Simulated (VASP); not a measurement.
# SrMg (R-3m) in VASP: a series of runs

SrMg is run at these levels: PBEsol; tasks: single point.

Everything below comes from runs of VASP 6.6.1. Logs are shortened: lines on timing, memory, paths and dates and some standing lists are left out, and cuts for length are marked.

## Step 1: The cell of the first run

Symmetry: R-3m, No. 166, trigonal system. Conventional cell: a = 3.843 Å, b = 3.843 Å, c = 18.708 Å, α = 90.00°, β = 90.00°, γ = 120.00°. Sr (site symmetry -3m) has 6 Mg at 3.83 Å and 6 Sr at 3.84 Å within 5.0 Å. Within 5.0 Å of Mg (site symmetry -3m) lie 6 Sr at 3.83 Å and 6 Mg at 3.84 Å.

## Step 2: Single point, PBEsol

Input file INCAR:

```
ALGO = Fast ; EDIFF = 1E-6
ENCUT = 520 ; GGA = PS
ISIF = 2 ; ISMEAR = 0
LASPH = T ; LCHARG = F
LREAL = F ; LWAVE = F
NBANDS = 13 ; NELM = 80
PREC = Accurate ; SIGMA = 0.15
```

Input file KPOINTS:

```
k-points
0
Gamma
  15 15 15
```

Input file POSCAR:

```
SrMg
1.0
    1.9214138751      1.1093288180      6.2361504030
   -1.9214138751      1.1093288180      6.2361504030
    0.0000000000     -2.2186576360      6.2361504030
Sr Mg
1 1
Direct
    0.5000000000      0.5000000000      0.5000000000
    0.0000000000      0.0000000000      0.0000000000
```

Potentials or basis: VASP PAW PBE potentials, release 64 (Sr_sv, Mg).

Launch:

```sh
$ cat potpaw_PBE.64/Sr_sv/POTCAR potpaw_PBE.64/Mg/POTCAR > POTCAR
$ mpirun -np 1 vasp_std > vasp.out
```

OUTCAR:

```text
EDIFF = 1E-6
   ENCUT = 520
   GGA = PS
   ISIF = 2
   ISMEAR = 0
   LASPH = T
   LREAL = F
   NELM = 80
   PREC = Accurate

 ion  position               nearest neighbor table
   1  0.500  0.500  0.500-   2 3.83   2 3.83   2 3.83   2 3.83   2 3.83   2 3.83
   2  0.000  0.000  0.000-   1 3.83   1 3.83   1 3.83   1 3.83   1 3.83   1 3.83

  LATTYP: Found a trigonal (rhomboedric) cell.
 ALAT       =     6.6190644018
 COS(alpha) =     0.8314694542

  Lattice vectors:

 A1 = (   1.9214138751,   1.1093288180,   6.2361504030)
 A2 = (  -1.9214138751,   1.1093288180,   6.2361504030)
 A3 = (   0.0000000000,  -2.2186576360,   6.2361504030)

Analysis of symmetry for initial positions (statically):
=====================================================================
 Subroutine PRICEL returns:
 Original cell was already a primitive cell.

 Routine SETGRP: Setting up the symmetry group for a
 trigonal (rhombohedral) supercell.

 Subroutine GETGRP returns: Found 12 space group operations
 (whereof 12 operations were pure point group operations)
 out of a pool of 12 trial point group operations.

The static configuration has the point symmetry D_3d.

Analysis of symmetry for dynamics (positions and initial velocities):
=====================================================================
 Subroutine PRICEL returns:
 Original cell was already a primitive cell.

 Routine SETGRP: Setting up the symmetry group for a
 trigonal (rhombohedral) supercell.

 Subroutine GETGRP returns: Found 12 space group operations
 (whereof 12 operations were pure point group operations)
 out of a pool of 12 trial point group operations.

The dynamic configuration has the point symmetry D_3d.

 Subroutine INISYM returns: Found 12 space group operations
 (whereof 12 operations are pure point group operations),
 and found     1 'primitive' translations

----------------------------------------------------------------------------------------

                                     Primitive cell

  volume of cell :      79.7534

  direct lattice vectors                    reciprocal lattice vectors
     1.921413875  1.109328818  6.236150403     0.260225039  0.150240996  0.053451779
    -1.921413875  1.109328818  6.236150403    -0.260225039  0.150240996  0.053451779
     0.000000000 -2.218657636  6.236150403     0.000000000 -0.300481992  0.053451779

  length of vectors
     6.619064402  6.619064402  6.619064402     0.305199149  0.305199149  0.305199149

[... 90 lines left out ...]
   PSTRESS=    0.0 pullay stress
   NELECT =      12.0000    total number of electrons
   NUPDOWN=      -1.0000    fix difference up-down
   EMIN   =  10.00;   EMAX   =-10.00  energy-range for DOS
   EFERMI =   0.00;   METHOD = LEGACY
   ISMEAR =     0;   SIGMA  =   0.15  broadening in eV -4-tet -1-fermi 0-gaus
   EFERMI_NEDOS =   21; number of points for ismear=-14 and -15
   IALGO  =     68    algorithm
   IMIX   =      4    mixing-type and parameters
     AMIX     =   0.40;   BMIX     =  1.00
     AMIX_MAG =   1.60;   BMIX_MAG =  1.00
  volume/ion in A,a.u.               =      39.88       269.10
  Fermi-wavevector in a.u.,A,eV,Ry     =   0.870734  1.645449 10.315637  0.758178
  Thomas-Fermi vector in A             =   1.989742
   LORBIT       =      0    0 simple, 1 ext, 2 COOP (PROOUT), +10 PAW based schemes
   GGA     = PS    functional components
   LHFCALC =     F    Hartree Fock is set to
   AEXX    =    0.0000 exact exchange contribution
   IVDW    =     0    specifies the selected vdW correction
   LEPSILON=     F    determine dielectric tensor
   LRPA    =     F    only Hartree local field effects (RPA)
 non-spin polarized calculation
 RMM-DIIS sequential band-by-band and
 Gauss-broadening in eV      SIGMA  =   0.15
  energy-cutoff  :      520.00
  volume of cell :       79.75
 maximum number of plane-waves:      2167
 NGX is ok and might be reduce to    50
   NGX = 25   NGY = 25   NGZ = 25

 number of electron      12.0000000 magnetization

 Free energy of the ion-electron system (eV)
  ---------------------------------------------------
  ext. energy  EPLUGINS =         0.00000000
  ---------------------------------------------------
  free energy    TOTEN  =        -3.24190048 eV

  energy without entropy =       -3.21453872  energy(sigma->0) =       -3.22821960

 E-fermi :   1.4911     XC(G=0):  -7.7412

 val. band max:        1.4889668106   @ k =  -0.4000   0.2000   0.0667
 cond. band min:       1.4922380025   @ k =  -0.1333   0.2667   0.0667
 fundamental gap:      0.0032711919
 Fermi energy:         1.4910645957

 k-point     1 :       0.0000    0.0000    0.0000
  band No.  band energies     occupation
      1     -34.5998      2.00000
      2     -16.6044      2.00000
      3     -16.4422      2.00000
      4     -16.4422      2.00000
      5      -3.1121      2.00000
      6       0.4033      2.00000
      7       1.2615      1.96956
      8       4.3815      0.00000
      9       4.3815      0.00000
     10       6.1906      0.00000
     11       6.2196      0.00000
     12       6.2196      0.00000
     13       9.7256      0.00000
[... 354 lines left out ...]
  band No.  band energies     occupation
      1     -34.5892      2.00000
      2     -16.5859      2.00000
      3     -16.5628      2.00000
      4     -16.4723      2.00000
      5      -2.5903      2.00000
      6       0.5443      2.00000
      7       1.7750      0.00743
      8       3.5735      0.00000
      9       4.9494      0.00000
     10       5.2330      0.00000
     11       5.7214      0.00000
     12       6.4359      0.00000
     13       7.8080      0.00000

 [... further k-points ...]

------------------------ aborting loop because EDIFF is reached ----------------------------------------

  FORCE on cell =-STRESS in cart. coord.  units (eV):
  Direction    XX          YY          ZZ          XY          YZ          ZX
  --------------------------------------------------------------------------------------
  -------------------------------------------------------------------------------------
  Total       -0.1179842     -0.1179842     -1.6420292      0.0000000     -0.0000000      0.0000000
  in kB       -2.3702021     -2.3702021    -32.9869691      0.0000000     -0.0000000      0.0000000
  external PRESSURE =     -12.5757911 kB  Pullay stress =       0.0000000 kB

 VOLUME and BASIS-vectors are now :
 -----------------------------------------------------------------------------
  energy-cutoff  :      520.00
  volume of cell :       79.75
      direct lattice vectors                 reciprocal lattice vectors
     1.921413875  1.109328818  6.236150403     0.260225039  0.150240996  0.053451779
    -1.921413875  1.109328818  6.236150403    -0.260225039  0.150240996  0.053451779
     0.000000000 -2.218657636  6.236150403     0.000000000 -0.300481992  0.053451779

 POSITION                                       TOTAL-FORCE (eV/Angst)
 -----------------------------------------------------------------------------------
      0.00000      0.00000      9.35423        -0.000000     -0.000000      0.000000
      0.00000      0.00000      0.00000         0.000000      0.000000     -0.000000
 -----------------------------------------------------------------------------------
    total drift:                                0.000000     -0.000000      0.000000

  FREE ENERGIE OF THE ION-ELECTRON SYSTEM (eV)
  ---------------------------------------------------
  free  energy   TOTEN  =        -3.2419004774 eV

  energy  without entropy=       -3.2145387200  energy(sigma->0) =       -3.22821960
```

OSZICAR:

```text
N       E                     dE             d eps       ncg     rms          rms(c)
DAV:   1     0.489274986317E+02    0.48927E+02   -0.53700E+03  9000   0.739E+02
DAV:   2     0.281446542116E+00   -0.48646E+02   -0.47206E+02 11121   0.158E+02
DAV:   3    -0.326407982787E+01   -0.35455E+01   -0.35190E+01 16024   0.329E+01
DAV:   4    -0.335637332768E+01   -0.92293E-01   -0.92228E-01 11273   0.453E+00
DAV:   5    -0.335886856146E+01   -0.24952E-02   -0.24951E-02 13756   0.596E-01    0.154E+01
RMM:   6    -0.325214442026E+01    0.10672E+00   -0.52010E-02 10079   0.112E+00    0.774E+00
RMM:   7    -0.324380694653E+01    0.83375E-02   -0.33388E-02 11808   0.124E+00    0.922E-01
RMM:   8    -0.324174901671E+01    0.20579E-02   -0.55789E-03 12946   0.516E-01    0.160E-01
RMM:   9    -0.324183919699E+01   -0.90180E-04   -0.15799E-03 14769   0.184E-01    0.411E-02
RMM:  10    -0.324187780288E+01   -0.38606E-04   -0.36671E-04 15446   0.747E-02    0.252E-02
RMM:  11    -0.324188975189E+01   -0.11949E-04   -0.11485E-04 15009   0.419E-02    0.122E-02
RMM:  12    -0.324189530699E+01   -0.55551E-05   -0.54755E-05 14277   0.227E-02    0.704E-03
RMM:  13    -0.324189809224E+01   -0.27853E-05   -0.24908E-05 12441   0.148E-02    0.108E-03
RMM:  14    -0.324189955894E+01   -0.14667E-05   -0.14328E-05 10884   0.917E-03    0.172E-03
RMM:  15    -0.324190047740E+01   -0.91846E-06   -0.83360E-06  9912   0.695E-03
   1 F= -.32419005E+01 E0= -.32282196E+01  d E =-.273618E-01
```

stdout:

```text
POSCAR found type information on POSCAR SrMg
 POSCAR found :  2 types and       2 ions
 scaLAPACK will be used
 -----------------------------------------------------------------------------
|                                                                             |
|                                                                             |
|     You enforced a specific xc type in the INCAR file but a different       |
|     I HOPE YOU KNOW WHAT YOU ARE DOING!                                     |
|                                                                             |
 -----------------------------------------------------------------------------

 LDA part: xc-table for (Slater+PW92), standard interpolation
 POSCAR, INCAR and KPOINTS ok, starting setup
 FFT: planning ... GRIDC
 FFT: planning ... GRID_SOFT
 FFT: planning ... GRID
 WAVECAR not read
 entering main loop
WARNING in EDDRMM: call to ZHEGV failed, returncode =   6  3      6
WARNING in EDDRMM: call to ZHEGV failed, returncode =   6  3      6
WARNING in EDDRMM: call to ZHEGV failed, returncode =   8  4     12
WARNING in EDDRMM: call to ZHEGV failed, returncode =   8  4     10
WARNING in EDDRMM: call to ZHEGV failed, returncode =   8  4      9
```

Wall time 15 min (1 thread of Intel Xeon Platinum 8488C (Sapphire Rapids), shared host); peak memory 0.67 GiB.

Results:

- Free energy: -3.2419 eV
- Pressure: -1.3 GPa
- Band gap on the k mesh: zero (bands 6 and 7 overlap by 0.59 eV)

Stress tensor (GPa, compression positive):
```
-0.24  0.00  0.00
 0.00 -0.24  0.00
 0.00  0.00 -3.30
```

Caveat: the PAW data sets were made with another functional, which shifts forces and pressure a little.

## Step 3: Single point, PBEsol

Input file INCAR:

```
SYSTEM = SrMg
ALGO = Fast
EDIFF = 1E-6
ENCUT = 520
GGA = PS
ISIF = 2
ISMEAR = 0
LASPH = .TRUE.
LCHARG = .FALSE.
LREAL = .FALSE.
LWAVE = .FALSE.
NBANDS = 13
NELM = 80
PREC = Accurate
SIGMA = 0.15
```

Input file KPOINTS:

```
k-points
0
G
  15 15 15
  0 0 0
```

Input file POSCAR:

```
SrMg
1.0
    2.0697803532      1.1949882441      5.3741515042
   -2.0697803532      1.1949882441      5.3741515042
    0.0000000000     -2.3899764882      5.3741515042
Sr Mg
1 1
Direct
    0.5000000000      0.5000000000      0.5000000000
    0.0000000000      0.0000000000      0.0000000000
```

Potentials or basis: VASP PAW PBE potentials, release 64 (Sr_sv, Mg).

Launch:

```sh
$ cat potpaw_PBE.64/Sr_sv/POTCAR potpaw_PBE.64/Mg/POTCAR > POTCAR
$ mpirun -np 1 vasp_std > vasp.out
```

It took 9.9 min on 1 thread of Intel Xeon Platinum 8488C (Sapphire Rapids), shared host; peak memory 0.64 GiB.

The run converged. Its results:

- Free energy: -3.2890 eV
- Pressure: -0.4 GPa
- Band gap on the k mesh: zero (bands 6 and 7 overlap by 0.80 eV)

Stress tensor (GPa, compression positive):
```
-0.87  0.00  0.00
 0.00 -0.87  0.00
 0.00  0.00  0.43
```

Levels at points of the mesh, in eV from the Fermi level:
```
           k point  band 2  band 3  band 4  band 5  band 6  band 7  band 8  band 9  band 10  band 11
(0.00, 0.00, 0.00)  -18.09  -17.97  -17.97   -4.58   -0.07    0.85    2.72    2.72     3.87     3.87
```

Caveat: the PAW data sets were made with another functional, which shifts forces and pressure a little.
